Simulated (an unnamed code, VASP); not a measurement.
## NbRu3: VASP beside the unnamed code

Aim: how closely do two programs agree when they are given the same cell, functional and k mesh? The cell is taken from a series of runs on this material, whose earlier steps may have relaxed, scaled, displaced or heated it; both programs get it as it stands.

Calculated with the unnamed code; plane waves, with VASP 6.6.1 beside it; LDA.

### 1. Starting point

The structure is cubic, space group Pm-3m (No. 221). Conventional cell: a = 3.880 Å, b = 3.880 Å, c = 3.880 Å, α = 90.00°, β = 90.00°, γ = 90.00°. Nearest to Ru lie 8 Ru at 2.74 Å and 4 Nb at 2.74 Å. Nearest to Nb lie 12 Ru at 2.74 Å. Farther neighbours are not listed.

### 2. The unnamed code: single point, LDA

The unnamed code runs on its default PAW (the set named soft_2) files.

With cell and atoms fixed, the geometry can't cause a difference; cores, projectors, grids and the points listed under the comparison can.

Contents of input.yaml:

```yaml
crystal:
  lattice:
    - [3.88, 0.0, 0.0]
    - [0.0, 3.88, 0.0]
    - [0.0, 0.0, 3.88]
  atoms:
    - { symbol: Ru, position: [0.5, 0.5, 0.0] }
    - { symbol: Ru, position: [0.5, 0.0, 0.5] }
    - { symbol: Ru, position: [0.0, 0.5, 0.5] }
    - { symbol: Nb, position: [0.0, 0.0, 0.0] }
kpoints:
  mp_grid: { grid: [10, 10, 10] }
  band_path:
    path:
      - [[0.0, 0.0, 0.0], [0.0, 0.5, 0.0], [0.5, 0.5, 0.0], [0.0, 0.0, 0.0], [0.5, 0.5, 0.5], [0.0, 0.5, 0.0]]
      - [[0.5, 0.5, 0.5], [0.5, 0.5, 0.0]]
    npoints: 8
scf:
  occupations: { method: fermi_dirac, width: 0.05 }
  n_extra_bands: 10
hamiltonian:
  xc: lda
  pseudopotentials: { kind: paw }
output:
  forces: true
  stress: true
  dos:
    projected: true
    de: 0.05
    e_range: [-30, 12]
    nscf_kmesh: { grid: [12, 12, 12] }
  fatbands: true
  eigenstates:
    kpoints:
      - [0.0, 0.0, 0.0]
      - [0.0, 0.08333333, 0.0]
      - [0.0, 0.16666667, 0.0]
      - [0.0, 0.25, 0.0]
      - [0.0, 0.33333333, 0.0]
      - [0.0, 0.41666667, 0.0]
      - [0.0, 0.5, 0.0]
      - [0.0, -0.41666667, 0.0]
      - [0.0, -0.33333333, 0.0]
      - [0.0, -0.25, 0.0]
      - [0.0, -0.16666667, 0.0]
      - [0.0, -0.08333333, 0.0]
      - [0.0625, 0.0, 0.0625]
      - [0.125, 0.0, 0.125]
      - [0.1875, 0.0, 0.1875]
      - [0.25, 0.0, 0.25]
      - [-0.30357143, -0.30357143, 0.0]
      - [-0.35714286, -0.35714286, 0.0]
      - [-0.41071429, -0.41071429, 0.0]
      - [-0.46428571, -0.46428571, 0.0]
      - [0.48214286, 0.48214286, 0.0]
      - [0.42857143, 0.42857143, 0.0]
      - [0.375, 0.375, 0.0]
      - [0.32142857, 0.32142857, 0.0]
      - [0.26785714, 0.26785714, 0.0]
      - [0.21428571, 0.21428571, 0.0]
      - [0.16071429, 0.16071429, 0.0]
      - [0.10714286, 0.10714286, 0.0]
      - [0.05357143, 0.05357143, 0.0]
      - [0.05, 0.05, 0.05]
      - [0.1, 0.1, 0.1]
      - [0.15, 0.15, 0.15]
      - [0.2, 0.2, 0.2]
      - [0.25, 0.25, 0.25]
      - [0.3, 0.3, 0.3]
      - [0.35, 0.35, 0.35]
      - [0.4, 0.4, 0.4]
      - [0.45, 0.45, 0.45]
      - [0.5, 0.5, 0.5]
      - [0.5, -0.4375, 0.4375]
      - [0.5, -0.375, 0.375]
      - [0.5, -0.3125, 0.3125]
      - [0.5, -0.25, 0.25]
      - [0.5, -0.1875, 0.1875]
      - [0.5, -0.125, 0.125]
      - [0.5, -0.0625, 0.0625]
      - [0.5, 0.0, 0.0]
      - [0.41666667, 0.0, 0.0]
      - [0.33333333, 0.0, 0.0]
      - [0.25, 0.0, 0.0]
      - [0.16666667, 0.0, 0.0]
      - [0.08333333, 0.0, 0.0]
    e_range: [-9.0, 4.0]
    unfold: { supercell_matrix: [[-1, 1, 1], [1, -1, 1], [1, 1, -1]] }
```

Started as:

```bash
> dft run input.yaml --threads 4 --pin off --max-ram 10240MiB --backend cpu --events-out ev --progress --plain --runs-dir out
```

Numbers of over 12 decimals in the logs are rounded to 6 here.

What it wrote:

```text
scf.n_extra_bands = 10 over 31 filled bands (N_el = 61.0): the run solves 41 bands
Engine: dft, aarch64-unknown-linux-gnu
Pseudopotentials: kind: paw
Pseudopotential: Ru, paw, valence charge 16, recommended cutoff 420 eV (normal), Ru.paw
Pseudopotential: Nb, paw, valence charge 13, recommended cutoff 420 eV (normal), Nb.paw
Functional definition: SPW92
  exchange = slater_x
  correlation = pw_c
Crystal: 4 atoms, lattice volume = 58.411 Å³
Basis set: ecut = 420 eV, 1189 PW (Γ)
Bands: 41, of which v1, the nominal top of the filled ones, is band 31 counted from 1 (30 counted from 0)
Symmetry: 48 space group operations
Space group: Pm-3m (ITA 221), of the structure as read, at distance tolerance 3.9e-5 Å
k-points: 56 of 1000
Non-local potential: Ru, projectors of the file, l = 0: 3, l = 1: 2, l = 2: 2, l = 3: 1
Non-local potential: Nb, projectors of the file, l = 0: 3, l = 1: 2, l = 2: 2, l = 3: 1
PAW form: soft (Blöchl's): semilocal exchange-correlation on the pseudo side does not see the compensation charge
PAW frozen core: Ru, regenerated for the run's functional, and the local potential with it (the file was generated under x = pbe(κ = 0.804, μ = 0.219515), c = pbe(β = 0.066725))
PAW frozen core: Nb, regenerated for the run's functional, and the local potential with it (the file was generated under x = pbe(κ = 0.804, μ = 0.219515), c = pbe(β = 0.066725))
PAW one-centre angular grid: Ru, 590 points (default); XC on 64 Gauss nodes
PAW one-centre angular grid: Nb, 590 points (default); XC on 64 Gauss nodes
Initial density: superposition of atomic densities (neutral atoms: chi_scale 0, normalization atom), corrected by the library's trained network
Initial wavefunctions: pseudopotential atomic-orbital guess
Functional: x = slater, c = lda
SCF iter   1: F=—  HF=-21717.901943 eV  |F-HF|=—  |Δ(HF+E_count)|=         —  Δρ=9.73e-3  dr2=4.80e-2  ethr=1.77e-3  ⟨swp⟩=5.1  Hψ=7894  notcnv=0  defer=30
preconditioner: auto → Kerker (q_TF=auto, 2.748 Å⁻¹)  [metal: Δε(μ)=0.012 eV  Ē_g=6.628 eV  σ=0.050 eV  W_gap=0.06  n_scr=18 (ndim 8)  ℏωp=26.2 eV  f_vac=0.000  D(μ)=4.99/eV (n_scr^D=56)]
SCF iter   2: F=—  HF=-21717.898991 eV  |F-HF|=—  |Δ(HF+E_count)|=   2.95e-3  Δρ=4.56e-3  dr2=1.13e-2  ethr=7.87e-5  ⟨swp⟩=1.4  Hψ=2929  notcnv=0  defer=68
SCF iter   3: F=—  HF=-21717.897813 eV  |F-HF|=—  |Δ(HF+E_count)|=   1.18e-3  Δρ=6.27e-4  dr2=1.79e-4  ethr=1.86e-5  ⟨swp⟩=1.0  Hψ=2191  notcnv=0  defer=68
SCF iter   4: F=—  HF=-21717.897789 eV  |F-HF|=—  |Δ(HF+E_count)|=   2.37e-5  Δρ=9.91e-5  dr2=6.21e-6  ethr=2.94e-7  ⟨swp⟩=2.0  Hψ=3761  notcnv=0  defer=68
SCF iter   5: F=—  HF=-21717.897788 eV  |F-HF|=—  |Δ(HF+E_count)|=   5.97e-7  Δρ=3.93e-5  dr2=1.31e-6  ethr=1.02e-8  ⟨swp⟩=2.0  Hψ=3131  notcnv=0  defer=68
SCF iter   6: F=-21717.897788 eV  HF=-21717.897788 eV  |F-HF|=6.56e-9  |Δ(HF+E_count)|=   1.53e-7  Δρ=7.25e-6  dr2=2.05e-8  ethr=1.64e-10  ⟨swp⟩=7.4  Hψ=9473  notcnv=0
SCF 1 converged in 6 iterations: F = -21717.897788 eV  dr2 = 2.05e-8
  greatest PAW one-centre occupation: 0.999 electrons in one spin orbital (limit 2), on the Ru atom at site 2 (counted from 0), in its partial waves of l = 0
NSCF: frozen V_eff on 50 k-points
NSCF: frozen V_eff on 84 k-points
[...]
SCF converged after 6 iterations
Free energy (F): -21717.897788 eV
Harris-Foulkes:  -21717.897788 eV  (|F-HF|=6.56e-9)
Internal energy: -21717.856375 eV  (E = F + TS)
E sigma→0 (E₀):  -21717.877082 eV
Entropy (-TS):   -0.041413 eV (-10.353 meV/atom)
Fermi energy:    21.401974 eV
--- Per-component energies (eV) ---
  E_band       = -260.880788
  E_kinetic    = 1940.088921
  E_local      = -4653.463975  (includes V_loc(G=0)·N_el)
  E_nonlocal   = 1169.331475
  E_hartree    = 1499.566019
  E_xc         = -743.552127
  E_vxc        = -929.991074  (∫ρ·V_xc dr)
  E_paw        = -12989.360452  (= ΣΔE_a)
  E_vpaw       = -785.971085  (= ΣTr[D̂ρ^β])
  E_aug_tail   = -0.000651  (compensation charges beyond the density's cutoff)
  E_ewald      = -7942.606336
  E_core_change = 2.140749  (= ΣΔE_core)
  E_smearing   = -0.041413  (= −TS)
  E_closure    = 0.000000  (closes the sum)
  Σ components = -21717.897788   (vs F -21717.897788, Δ=0.00e0)
--- Forces (eV/Å), atoms counted from 1 ---
  atom   1  Ru     0.00000000    -0.00000000    -0.00000000
  atom   2  Ru     0.00000000    -0.00000000    -0.00000000
  atom   3  Ru     0.00000000    -0.00000000     0.00000000
  atom   4  Nb     0.00000000     0.00000000    -0.00000000
  max |Σ_I F_I| component: 1.18e-28 eV/Å
--- Stress (GPa, compression-positive) ---
      -11.580352       0.000000      -0.000000
        0.000000     -11.580352       0.000000
       -0.000000       0.000000     -11.580352
  P = ⅓ Tr σ = -11.5804 GPa (-115.804 kbar)
--- Band table (eV; the first three rows and the last of 56) ---
  k-point 0: bands = [... 27 lower, 21.8577, 23.1600, 23.6832, 23.6832, 23.6832, 25.0117, 25.0117, 25.3488, ... 6 higher]
  k-point 1: bands = [... 27 lower, 21.8825, 23.0313, 23.0884, 23.0884, 23.6836, 24.5240, 24.8954, 24.9824, ... 6 higher]
  k-point 2: bands = [... 27 lower, 21.9419, 21.9862, 21.9862, 22.6512, 23.4282, 23.6848, 24.3269, 24.3269, ... 6 higher]
  k-point 55: bands = [... 27 lower, 19.9292, 22.4117, 23.0166, 23.0166, 23.0166, 23.2074, 23.2074, 23.2074, ... 6 higher]
```

The job ended after 6.1 s (4 threads of Arm Neoverse V1, shared host; peak memory 0.42 GiB).

### 3. VASP: single point, LDA

The same cell, functional (in two slightly different forms), mesh and smearing now go to VASP, with its own data sets.

Lines of VASP's logs that name or quote its potential files are left out.

Contents of INCAR:

```
SYSTEM = NbRu3
PREC     = Accurate       ! precision mode
ENCUT    = 520            ! plane-wave cutoff, eV
EDIFF    = 1E-7           ! SCF threshold, eV
ISMEAR   = -1             ! smearing method
SIGMA    = 0.05           ! smearing width, eV
LREAL    = .FALSE.        ! projectors in reciprocal space
LASPH    = .TRUE.         ! aspherical terms in the spheres
NELM     = 60             ! most SCF steps
ALGO     = Normal         ! electronic algorithm
ISIF     = 2              ! what is computed and relaxed
LWAVE    = .FALSE.        ! write WAVECAR
LCHARG   = .TRUE.         ! write CHGCAR
GGA      = CA             ! functional
LELF     = .TRUE.         ! ELF
LVHAR    = .TRUE.       
NBANDS   = 36             ! bands
```

Contents of POSCAR:

```
NbRu3
1.0
    3.8800000000      0.0000000000      0.0000000000
    0.0000000000      3.8800000000      0.0000000000
    0.0000000000      0.0000000000      3.8800000000
Ru Nb
3 1
Direct
    0.5000000000      0.5000000000      0.0000000000
    0.5000000000      0.0000000000      0.5000000000
    0.0000000000      0.5000000000      0.5000000000
    0.0000000000      0.0000000000      0.0000000000
```

Contents of KPOINTS:

```
Automatic mesh
0
G
  10 10 10
  0 0 0
```

PAW data sets: Ru_pv and Nb_sv (LDA family, release 64).

Started as:

```bash
> mpirun -np 1 vasp_std > vasp.out
```

What it wrote:

```text
[banner, memory and clock lines left out]
POSCAR found type information on POSCAR RuNb
 POSCAR found :  2 types and       4 ions
 LDA part: xc-table for (Slater(with rela. corr.)+CA(PZ))
 , standard interpolation
 POSCAR, INCAR and KPOINTS ok, starting setup
 FFT: planning ... GRIDC
 FFT: planning ... GRID_SOFT
 FFT: planning ... GRID
 WAVECAR not read
 entering main loop
N       E                     dE             d eps       ncg     rms          rms(c)
DAV:   1     0.690970260764E+03    0.69097E+03   -0.32171E+04  4032   0.166E+03
DAV:   2    -0.178805973843E+02   -0.70885E+03   -0.69247E+03  4584   0.586E+02
DAV:   3    -0.448540480260E+02   -0.26973E+02   -0.25714E+02  6024   0.112E+02
DAV:   4    -0.463514480992E+02   -0.14974E+01   -0.14855E+01  6068   0.210E+01
DAV:   5    -0.463865274633E+02   -0.35079E-01   -0.35056E-01  5800   0.319E+00    0.211E+01
DAV:   6    -0.440766653798E+02    0.23099E+01   -0.65892E+00  4624   0.180E+01    0.540E+00
DAV:   7    -0.440097578766E+02    0.66908E-01   -0.24426E+00  7372   0.914E+00    0.446E+00
DAV:   8    -0.437760072826E+02    0.23375E+00   -0.81640E-01  5740   0.574E+00    0.138E+00
DAV:   9    -0.437730248759E+02    0.29824E-02   -0.46822E-02  4832   0.153E+00    0.340E-01
DAV:  10    -0.437731190355E+02   -0.94160E-04   -0.39318E-03  6432   0.396E-01    0.551E-02
DAV:  11    -0.437731273190E+02   -0.82835E-05   -0.14388E-04  6248   0.644E-02    0.312E-02
DAV:  12    -0.437731398403E+02   -0.12521E-04   -0.38342E-05  7504   0.429E-02    0.120E-02
DAV:  13    -0.437731393716E+02    0.46867E-06   -0.24177E-06  5668   0.109E-02    0.495E-03
DAV:  14    -0.437731393849E+02   -0.13343E-07   -0.46174E-07  4592   0.684E-03
   1 F= -.43773139E+02 E0= -.43752498E+02  d E =-.412818E-01
```

(Continued in part 2 of 2.)

[Lines on the potential files, build, host, timing and source positions are cut from VASP's logs without a mark.]

[Logs are printed without paths, hosts, clocks, repeated set-up lines and the standing remarks that a program may print on its own settings, such as how far it seeks lower states.]

[Hosts, paths, dates, database ids (printed as entryN), source tags and the programs' standing remarks are cut or masked in the printed files.]

[VASP runs that did not converge can be left out without a line of their own.]
